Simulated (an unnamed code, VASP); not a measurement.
# La3B7O15 in two plane-wave programs

Wanted: the spread between two codes on one cell, functional and k mesh. Of the first pair: The structure shown is frame 63 of the unnamed code's trajectory.

Main program and level: unnamed code; plane waves, with VASP 6.6.1 beside it; RPBE.

**1. Set-up**

The cell holds 100 atoms: 28 B, 12 La and 60 O. Cell: a = 10.364 Å, b = 10.364 Å, c = 10.364 Å, α = 90.0°, β = 90.0°, γ = 90.0°. 100 atoms (28 B, 12 La, 60 O) packed at random and pushed apart as soft spheres at 4.37 g/cm^3; MD (Langevin at fixed volume unless said) with the MACE-MP-0b2 small potential (Batatia et al., arXiv:2401.00096), steps of 1.5 fs: 0.75 ps at 2800 K, 2800 to 2100 K in 0.45 ps, 2100 to 300 K in 4.5 ps; then atoms relaxed; then 150 steps at 300 K.

**2. The unnamed code: dynamics, RPBE**

The unnamed code runs on its default PAW (the set named soft_2) files.

One frame of this run of dynamics is then solved in both programs, so the motion causes no difference.

Input file input.yaml:

```yaml
crystal:
  lattice:
    - [10.36382, 0.0, 0.0]
    - [0.0, 10.36382, 0.0]
    - [0.0, 0.0, 10.36382]
  atoms:
    - { symbol: B, position: [0.9297, 0.21205, 0.52895] }
    - { symbol: B, position: [0.76815, 0.27191, 0.68795] }
    - { symbol: B, position: [0.05622, 0.3663, 0.40285] }
    - { symbol: B, position: [0.74991, 0.49824, 0.50915] }
    - { symbol: B, position: [0.50506, 0.51756, 0.51791] }
    - { symbol: B, position: [0.47322, 0.40126, 0.24408] }
    - { symbol: B, position: [0.98384, 0.2074, 0.77981] }
    - { symbol: B, position: [0.95374, 0.00732, 0.91237] }
    - { symbol: B, position: [0.74129, 0.79737, 0.57211] }
    - { symbol: B, position: [0.79277, 0.16252, 0.05817] }
    - { symbol: B, position: [0.8067, 0.89854, 0.99951] }
    - { symbol: B, position: [0.6498, 0.56367, 0.21539] }
    - { symbol: B, position: [0.15669, 0.1385, 0.93911] }
    - { symbol: B, position: [0.41545, 0.90056, 0.38778] }
    - { symbol: B, position: [0.36811, 0.84792, 0.78406] }
    - { symbol: B, position: [0.17078, 0.92405, 0.26048] }
    - { symbol: B, position: [0.57856, 0.72324, 0.39001] }
    - { symbol: B, position: [0.15949, 0.27614, 0.59263] }
    - { symbol: B, position: [0.19513, 0.68666, 0.73854] }
    - { symbol: B, position: [0.79074, 0.04191, 0.43693] }
    - { symbol: B, position: [0.79878, 0.96594, 0.22] }
    - { symbol: B, position: [0.64247, 0.54974, 0.7121] }
    - { symbol: B, position: [0.30446, 0.16468, 0.75277] }
    - { symbol: B, position: [0.07061, 0.55696, 0.80186] }
    - { symbol: B, position: [0.18975, 0.06381, 0.46781] }
    - { symbol: B, position: [0.33528, 0.60337, 0.04317] }
    - { symbol: B, position: [0.26685, 0.85431, 0.56497] }
    - { symbol: B, position: [0.55491, 0.21173, 0.03012] }
    - { symbol: La, position: [0.49444, 0.82441, 0.09937] }
    - { symbol: La, position: [0.41229, 0.43544, 0.85193] }
[... 64 atom lines left out ...]
    - { symbol: O, position: [0.97995, 0.63549, 0.08317] }
    - { symbol: O, position: [0.9652, 0.0555, 0.78554] }
    - { symbol: O, position: [0.91305, 0.85817, 0.91995] }
    - { symbol: O, position: [0.07531, 0.45347, 0.30488] }
    - { symbol: O, position: [0.26887, 0.92978, 0.16894] }
    - { symbol: O, position: [0.51787, 0.08383, 0.06425] }
kpoints:
  mp_grid: { grid: [1, 1, 1] }
hamiltonian:
  xc: rpbe
scf:
  occupations: { method: fermi_dirac, width: 0.05 }
output:
  forces: true
md:
  timestep: 1.0
  n_steps: 190
  ensemble: nvt_nose_hoover
  temperature: 400
  initial_velocities: maxwell_boltzmann
  seed: 8900
```

Started as:

```sh
$ dft run input.yaml --threads 4 --pin off --max-ram 8192MiB --backend cpu --events-out ev --progress --plain --runs-dir out
```

Numbers of over 12 decimals in the logs are rounded to 6 here.

The program printed:

```text
Warning: md: disabling space-group detection — thermal motion breaks the input geometry's symmetry, so no spatial operation reduces the k-mesh or symmetrises the density; time reversal is kept, so that k and −k are solved as one point where they differ and the mesh holds both, and exact exchange and, on two spinor components, a DFT+U term hold to it where the run has them: on two components no moment then forms, and  [...]
Engine: dft, aarch64-unknown-linux-gnu
Pseudopotentials: kind: paw
Pseudopotential: B, paw, valence charge 3, recommended cutoff 420 eV (normal), B.paw
Pseudopotential: La, paw, valence charge 11, recommended cutoff 420 eV (normal), La.paw
Pseudopotential: O, paw, valence charge 6, recommended cutoff 420 eV (normal), O.paw
Functional definition: RPBE
  parameter kappa = 0.804
  parameter beta = 0.066725
  exchange = rpbe_x(kappa = kappa, mu = beta*pi^2/3)
  correlation = pbe_c(beta = beta)
Crystal: 100 atoms, lattice volume = 1113.165 Å³
Basis set: ecut = 420 eV, 21823 PW (Γ), exchange–correlation on 144×144×144 points (8 copies of the dense FFT grid, shifted against one another)
Bands: 388, of which v1, the nominal top of the filled ones, is band 288 counted from 1 (287 counted from 0)
Symmetry: 1 space group operations
k-points: 1
Non-local potential: B, projectors of the file, l = 0: 2, l = 1: 2, l = 2: 1
Non-local potential: La, projectors of the file, l = 0: 3, l = 1: 2, l = 2: 2, l = 3: 3
Non-local potential: O, projectors of the file, l = 0: 2, l = 1: 2, l = 2: 1
PAW form: soft (Blöchl's): semilocal exchange-correlation on the pseudo side does not see the compensation charge
PAW frozen core: B, regenerated for the run's functional, and the local potential with it (the file was generated under x = pbe(κ = 0.804, μ = 0.219515), c = pbe(β = 0.066725))
PAW frozen core: La, regenerated for the run's functional, and the local potential with it (the file was generated under x = pbe(κ = 0.804, μ = 0.219515), c = pbe(β = 0.066725))
PAW frozen core: O, regenerated for the run's functional, and the local potential with it (the file was generated under x = pbe(κ = 0.804, μ = 0.219515), c = pbe(β = 0.066725))
PAW one-centre angular grid: B, 110 points (default); XC on 64 Gauss nodes
PAW one-centre angular grid: La, 590 points (default); XC on 64 Gauss nodes
PAW one-centre angular grid: O, 110 points (default); XC on 64 Gauss nodes
Initial density: superposition of atomic densities (neutral atoms: chi_scale 0, normalization atom), corrected by the library's trained network
Initial wavefunctions: pseudopotential atomic-orbital guess
Functional: x = rpbe, c = pbe(β = 0.066725)
SCF iter   1: F=—  HF=-113779.044734 eV  |F-HF|=—  |Δ(HF+E_count)|=         —  Δρ=5.80e-3  dr2=3.73e-1  ethr=1.77e-3  ⟨swp⟩=6.0  Hψ=1668  notcnv=0  defer=6
preconditioner: auto → Resta (q_TF=auto, 2.445 Å⁻¹)  ε∞=5.1  [insulator: Δε(μ)=3.879 eV  Ē_g=12.906 eV  σ=0.050 eV  W_gap=1.00  n_scr=256 (ndim 8)  ℏωp=26.1 eV  f_vac=0.060  D(μ)=0.00/eV (n_scr^D=0)  ε∞_Penn≈5.1]
SCF iter   2: F=—  HF=-113779.023495 eV  |F-HF|=—  |Δ(HF+E_count)|=   2.12e-2  Δρ=2.88e-3  dr2=6.93e-2  ethr=6.47e-5  ⟨swp⟩=2.0  Hψ=732  notcnv=0  defer=91
SCF iter   3: F=—  HF=-113779.034005 eV  |F-HF|=—  |Δ(HF+E_count)|=   1.05e-2  Δρ=1.21e-3  dr2=2.10e-2  ethr=1.20e-5  ⟨swp⟩=2.0  Hψ=431  notcnv=0  defer=91
SCF iter   4: F=—  HF=-113779.037197 eV  |F-HF|=—  |Δ(HF+E_count)|=   3.19e-3  Δρ=3.40e-4  dr2=1.46e-3  ethr=3.64e-6  ⟨swp⟩=2.0  Hψ=513  notcnv=0  defer=91
SCF iter   5: F=—  HF=-113779.038195 eV  |F-HF|=—  |Δ(HF+E_count)|=   9.98e-4  Δρ=2.33e-4  dr2=5.51e-4  ethr=2.53e-7  ⟨swp⟩=2.0  Hψ=585  notcnv=0  defer=91
SCF iter   6: F=—  HF=-113779.038436 eV  |F-HF|=—  |Δ(HF+E_count)|=   2.41e-4  Δρ=6.91e-5  dr2=5.38e-5  ethr=9.57e-8  ⟨swp⟩=2.0  Hψ=516  notcnv=0  defer=91
SCF iter   7: F=—  HF=-113779.039953 eV  |F-HF|=—  |Δ(HF+E_count)|=   1.52e-3  Δρ=4.67e-5  dr2=2.22e-5  ethr=9.34e-9  ⟨swp⟩=2.0  Hψ=662  notcnv=0  defer=91
SCF iter   8: F=—  HF=-113779.039963 eV  |F-HF|=—  |Δ(HF+E_count)|=   9.99e-6  Δρ=1.02e-5  dr2=1.38e-6  ethr=3.86e-9  ⟨swp⟩=2.0  Hψ=515  notcnv=0  defer=91
SCF iter   9: F=—  HF=-113779.039966 eV  |F-HF|=—  |Δ(HF+E_count)|=   2.53e-6  Δρ=6.97e-6  dr2=4.65e-7  ethr=2.40e-10  ⟨swp⟩=2.0  Hψ=585  notcnv=0  defer=91
SCF iter  10: F=—  HF=-113779.039966 eV  |F-HF|=—  |Δ(HF+E_count)|=   1.50e-7  Δρ=3.29e-6  dr2=1.05e-7  ethr=8.08e-11  ⟨swp⟩=2.0  Hψ=572  notcnv=0  defer=91
[...]
atom  10  B     -0.30260372    -1.82349186    -1.86477888
  atom  11  B      1.29849166    -0.95222227     0.43582066
  atom  12  B      1.90152962    -0.80113560    -0.25100450
  atom  13  B     -0.32484563     0.81360325    -0.52149974
  atom  14  B     -0.56604532     1.14524250     0.56080439
  atom  15  B      0.04610546     0.43686552     0.49942201
  atom  16  B     -0.86917239     1.48486159     0.66915740
  atom  17  B      1.09231923    -0.83929198     1.25291085
  atom  18  B     -0.57383685    -0.83844186    -0.66879376
  atom  19  B     -0.76525334    -0.83108727     0.61493291
  atom  20  B      0.91700390    -1.26876021    -0.75230656
  atom  21  B      0.16011240    -0.97197973     0.72245190
  atom  22  B      1.90976800    -0.86087014    -2.54087431
  atom  23  B     -1.19558709    -0.96733065     0.58578720
  atom  24  B      1.49356247     0.46532879    -1.13420880
  atom  25  B     -1.11185916    -0.40427886     0.92996532
  atom  26  B      0.00287546    -1.99833326    -1.75522476
  atom  27  B     -1.29972640     1.09745509     0.83730908
  atom  28  B      1.18351059    -0.93781745    -0.93660192
  atom  29  La     0.93333111    -0.06347413    -0.52029419
  atom  30  La    -0.48831563    -0.12518803    -0.34345822
  atom  31  La     0.07683443     0.76542304     0.11757241
  atom  32  La    -0.94486941    -1.31859441    -0.72234853
  atom  33  La    -0.20132672     0.49015839    -0.12880252
[...]
atom  93  O     -0.98570642     0.18610472     1.34600269
  atom  94  O      1.50278309     0.02394014     0.09465702
  atom  95  O      0.88114006    -0.16047500    -0.72719920
  atom  96  O      0.37055135    -0.17641341     0.00381515
  atom  97  O      0.16969473    -0.45840732    -0.11383285
  atom  98  O      1.32563572    -0.37769317     0.01976838
  atom  99  O      0.14031076    -0.36384035     0.00645058
  atom 100  O     -0.04397594    -0.08710733     0.26854063
  max |Σ_I F_I| component: 1.35e-4 eV/Å
--- Band table (eV) ---
  k-point 0: bands = [... 284 lower, 6.7341, 6.7430, 6.7764, 6.8208, 10.6311, 10.8989, 10.9261, 10.9458, ... 96 higher]
--- MD trajectory: 190 steps, t = 0.0 → 190.0 fs ---
  final state: T = 430.3 K   F+E_penalty+E_count = -113779.28793922 eV   E_kin = 5.506772 eV
  conserved energy: peak-to-peak 9.212e-3 eV (9.212e-5 eV/atom) over 190.0 fs
```

Run time: 43 min. Hardware: 4 threads of Arm Neoverse N1, shared host; peak memory 1.7 GiB.

Reading the cycles: dr2 is the Hartree energy of the density residual (eV), the measure of convergence; HF is the Harris–Foulkes estimate of the energy, which meets the free energy F at convergence.

**3. VASP: single point, RPBE, pair 1**

The same cell, functional, mesh and smearing now go to VASP, with its own data sets.

Lines of VASP's logs that name or quote its potential files are left out.

Input file INCAR:

```
SYSTEM = La3B7O15
PREC = Accurate
ENCUT = 520
EDIFF = 1E-06
NELM = 200
ISMEAR = -1
SIGMA = 0.05
LREAL = Auto
ALGO = Normal
GGA = RP
NBANDS = 360
LASPH = .TRUE.
LORBIT = 11
LWAVE = .FALSE.
LCHARG = .FALSE.
ISIF = 2
GGA_COMPAT = .FALSE.
EFERMI = MIDGAP
LMAXMIX = 6
NCORE = 2
```

Input file POSCAR:

```
La3B7O15
1.0
   10.3638200000      0.0000000000      0.0000000000
    0.0000000000     10.3638200000      0.0000000000
    0.0000000000      0.0000000000     10.3638200000
B La O
28 12 60
Direct
    0.9360448175      0.2057253021      0.5371089039
    0.7645346986      0.2586498029      0.6793151560
    0.0518052224      0.3790687218      0.4125602336
    0.7525796473      0.5016586548      0.5309528726
    0.5120409270      0.5173574995      0.5184478310
    0.4487052072      0.3954622909      0.2487403293
    0.9759432333      0.1952658383      0.7716749230
    0.9555067533      0.0087226525      0.9093268698
    0.7461244985      0.7922271904      0.5704170856
    0.7903263468      0.1581752674      0.0836274655
    0.8144294285      0.9104750951      0.0116636530
    0.6418000313      0.5721828438      0.2168601925
    0.1394659498      0.1523376516      0.9532488986
    0.4257310528      0.9205968456      0.3818090241
    0.3777854112      0.8390246068      0.7785546256
    0.1851730347      0.9143636227      0.2765003638
    0.5712565444      0.7380483258      0.3936193411
    0.1679207088      0.2881659465      0.5904676075
    0.2096041807      0.6852782082      0.7224845665
    0.8016542163      0.0381423066      0.4416807702
    0.8035936556      0.9792817706      0.2333984959
    0.6393588464      0.5322747790      0.7122856244
    0.2961070339      0.1715390657      0.7698126752
    0.0789959687      0.5489578167      0.7892456642
    0.2060437175      0.0724153835      0.4723354902
    0.3212907982      0.5861448771      0.0671953006
    0.2806301152      0.8646618718      0.5612409324
    0.5487551887      0.1740284953      0.0327099467
    0.5074480259      0.8330326077      0.0905457640
    0.4171241878      0.4353124620      0.8613812282
[... 64 atom lines left out ...]
    0.9786642377      0.6480718500      0.0620717072
    0.9672398787      0.0535130869      0.7822501742
    0.9268107705      0.8661960551      0.9211275379
    0.0591480747      0.4682829304      0.3126453373
    0.2750626699      0.9278432084      0.1736232393
    0.5145400055      0.0473763535      0.0605954175
```

Input file KPOINTS:

```
Automatic mesh
0
Gamma
1 1 1
0 0 0
```

Potentials, in the order of the species: B, La and O (PBE family, release 64).

Started as:

```sh
$ mpirun -np 8 vasp_gam
```

The program printed:

```text
[banner, memory and clock lines left out]
running    8 mpi-ranks, on    1 nodes
[...]
|                                                                             |
|               ----> ADVICE to this user running VASP <----                  |
|                                                                             |
|     You enforced a specific xc type in the INCAR file but a different       |
|     [... a line on the potential file left out ...]
|     I HOPE YOU KNOW WHAT YOU ARE DOING!                                     |
|                                                                             |

 LDA part: xc-table for (Slater+PW92), standard interpolation
 POSCAR, INCAR and KPOINTS ok, starting setup
[...]
entering main loop
       N       E                     dE             d eps       ncg     rms          rms(c)
DAV:   1     0.145849560983E+05    0.14585E+05   -0.20862E+05   888   0.272E+03
DAV:   2     0.510101844775E+04   -0.94839E+04   -0.85454E+04   792   0.870E+02
DAV:   3     0.113687863965E+04   -0.39641E+04   -0.34149E+04   744   0.367E+02
DAV:   4    -0.361921682208E+03   -0.14988E+04   -0.13275E+04   872   0.212E+02
[...]
DAV:  19    -0.772806840406E+03    0.22970E-05   -0.33156E-05  1384   0.164E-02    0.624E-03
DAV:  20    -0.772806841340E+03   -0.93388E-06   -0.10432E-05  1000   0.843E-03    0.320E-03
DAV:  21    -0.772806841870E+03   -0.53008E-06   -0.27645E-06   664   0.598E-03
   1 F= -.77280684E+03 E0= -.77280684E+03  d E =-.443011E-15
```

OUTCAR, selected parts (step 3):

```text
  FREE ENERGIE OF THE ION-ELECTRON SYSTEM (eV)
  ---------------------------------------------------
  free  energy   TOTEN  =      -772.8068418704 eV

  energy  without entropy=     -772.8068418704  energy(sigma->0) =     -772.80684187

[... 2 further parts left out ...]
[key lines of the parts left out:]
E-fermi :   5.8691
```

The run ends at a pressure of 10.35 GPa, with forces up to 7.3 eV/Å.

**4. Comparison**

Known differences besides the potentials themselves: the cutoff is 420 eV in the unnamed code and 520 eV in VASP (PREC = Accurate, projectors in real space); the unnamed code makes its cores anew for this functional, VASP keeps those of its PBE data sets. Total energies have different zeros and are not compared.

Forces on 9 of the 100 atoms, those with the largest forces and the largest differences (eV/Å; atoms numbered as in POSCAR):

```
atom         unnamed x, y, z            VASP x, y, z
  B4   0.468, -1.048, -3.144   0.553, -1.053, -3.134
 B14    -2.218, 0.852, 1.910    -2.200, 0.857, 1.879
 B20    -1.777, 5.265, 4.787    -1.769, 5.203, 4.806
 B22    0.454, -0.233, 2.951    0.463, -0.212, 2.989
 O48   0.943, -2.651, -0.555   0.943, -2.657, -0.557
 O53   0.873, -3.861, -3.184   0.868, -3.857, -3.184
 O60     2.020, 1.855, 0.707     2.085, 1.927, 0.743
 O66    -1.397, 0.585, 0.043    -1.456, 0.510, 0.018
 O92  -0.256, -0.134, -0.723  -0.164, -0.162, -0.743
```

The forces differ by 34 meV/Å r.m.s., which is 3.3 % of the r.m.s. force of 1.016 eV/Å (both taken over all components).

**5. The unnamed code: dynamics, RPBE**

One frame of this run of dynamics is then solved in both programs, so the motion causes no difference.

The structure compared here is frame 127 of the unnamed code's trajectory.

This is the run of step 2 again, met here at its other cell.

**6. VASP: single point, RPBE, pair 2**

The same cell, functional, mesh and smearing now go to VASP, with its own data sets.

INCAR is that of step 3.

Input file POSCAR:

```
La3B7O15
1.0
   10.3638200000      0.0000000000      0.0000000000
    0.0000000000     10.3638200000      0.0000000000
    0.0000000000      0.0000000000     10.3638200000
B La O
28 12 60
Direct
    0.9297729988      0.2265477401      0.5524700352
    0.7639075167      0.2663303685      0.7071813289
    0.0667128530      0.3829379515      0.4226240903
    0.7508235380      0.5029323165      0.5312133943
    0.5038586158      0.5220758369      0.5216030383
    0.4848501807      0.3741381074      0.2392554097
    0.9813562953      0.1923036101      0.7792300522
    0.9643741400      0.9954456947      0.9056409702
    0.7558988867      0.7973121880      0.5711793528
    0.7922464883      0.1637813084      0.0615796106
    0.8105794967      0.8949885274      0.0181477486
    0.6597663796      0.5696355205      0.2209706460
    0.1420904647      0.1426115081      0.9611803370
    0.4165259528      0.9098093174      0.3886404820
    0.3734337339      0.8313633390      0.7799923194
    0.1797889195      0.9105426378      0.2929614756
    0.5801239311      0.7282063949      0.4138917889
    0.1734013134      0.2795880284      0.6011586461
    0.1867168669      0.6971946637      0.7203039034
    0.7867272878      0.0498947299      0.4386124035
    0.8118724563      0.9843571193      0.2276766675
    0.6357404895      0.5354492841      0.7240476967
    0.3085927776      0.1543542825      0.7714336992
    0.0713539988      0.5570532873      0.7850966150
    0.1881352629      0.0636637842      0.4714863824
    0.3426149817      0.5920017908      0.0633164219
    0.2795590815      0.8447753821      0.5594848232
    0.5539656227      0.1881159650      0.0207452464
    0.5010797177      0.8271853429      0.0856633944
    0.4204916720      0.4375799657      0.8619987611
[... 64 atom lines left out ...]
    0.9968718098      0.6166645117      0.0918773194
    0.9729520582      0.0400045543      0.7813142258
    0.9234818822      0.8571839341      0.9402131646
    0.0733609808      0.4664592785      0.3177592818
    0.2565270335      0.9232503073      0.1843818206
    0.5232433601      0.0631813366      0.0445009659
```

KPOINTS is that of step 3.

Started as:

```sh
$ mpirun -np 8 vasp_gam
```

The program printed:

```text
[banner, memory and clock lines left out]
running    8 mpi-ranks, on    1 nodes
[...]
[... a notice as in an earlier step ...]

 LDA part: xc-table for (Slater+PW92), standard interpolation
 POSCAR, INCAR and KPOINTS ok, starting setup
[...]
entering main loop
       N       E                     dE             d eps       ncg     rms          rms(c)
DAV:   1     0.144123712385E+05    0.14412E+05   -0.20995E+05   920   0.272E+03
DAV:   2     0.508451988812E+04   -0.93279E+04   -0.84094E+04   800   0.870E+02
DAV:   3     0.113056460174E+04   -0.39540E+04   -0.34111E+04   752   0.367E+02
DAV:   4    -0.341208490456E+03   -0.14718E+04   -0.12996E+04   856   0.212E+02
[...]
DAV:  18    -0.772790604242E+03   -0.12007E-04   -0.11291E-04  1432   0.311E-02    0.157E-02
DAV:  19    -0.772790603589E+03    0.65342E-06   -0.28444E-05  1392   0.136E-02    0.867E-03
DAV:  20    -0.772790603290E+03    0.29874E-06   -0.74871E-06   968   0.843E-03
   1 F= -.77279060E+03 E0= -.77279060E+03  d E =-.127749E-13
```

OUTCAR, selected parts (step 6):

```text
  FREE ENERGIE OF THE ION-ELECTRON SYSTEM (eV)
  ---------------------------------------------------
  free  energy   TOTEN  =      -772.7906032898 eV

  energy  without entropy=     -772.7906032898  energy(sigma->0) =     -772.79060329

[... 1 part as in an earlier step ...]

[... 1 further part left out ...]
[key lines of the parts left out:]
E-fermi :   5.5898
```

The run ends at a pressure of 8.84 GPa, with forces up to 3.6 eV/Å.

**7. Comparison**

Forces on 10 of the 100 atoms, those with the largest forces and the largest differences (eV/Å; atoms numbered as in POSCAR):

```
atom        unnamed x, y, z           VASP x, y, z
  B1  0.986, -0.362, -2.244  1.002, -0.385, -2.293
  B6   -2.058, 1.115, 0.711   -2.053, 1.195, 0.680
  B8  -0.051, -0.412, 2.950  -0.098, -0.435, 2.964
 B17  -1.998, 0.345, -2.966  -1.980, 0.378, -2.993
 B20    0.825, 2.421, 0.704    0.832, 2.382, 0.741
 B24   0.445, 2.510, -1.208   0.406, 2.457, -1.198
 O47   2.327, -1.377, 0.191   2.305, -1.334, 0.189
 O68  -1.008, -0.429, 0.425  -1.070, -0.492, 0.382
 O82    1.130, 0.156, 0.232    1.214, 0.100, 0.219
 O90   0.478, 0.591, -0.176   0.556, 0.561, -0.230
```

The forces differ by 34 meV/Å r.m.s., which is 3.7 % of the r.m.s. force of 0.909 eV/Å (both taken over all components).

**8. The unnamed code: dynamics, RPBE**

One frame of this run of dynamics is then solved in both programs, so the motion causes no difference.

The structure compared here is frame 190 of the unnamed code's trajectory.

This is the run of step 2 again, met here at its other cell.

[end of part 1 of 2]

[Lines on the potential files, build, host, timing and source positions are cut from VASP's logs without a mark.]

[Logs are printed without paths, hosts, clocks, repeated set-up lines and the standing remarks that a program may print on its own settings, such as how far it seeks lower states.]

[Hosts, paths, dates, database ids (printed as entryN), source tags and the programs' standing remarks are cut or masked in the printed files.]

[VASP runs that did not converge can be left out without a line of their own.]
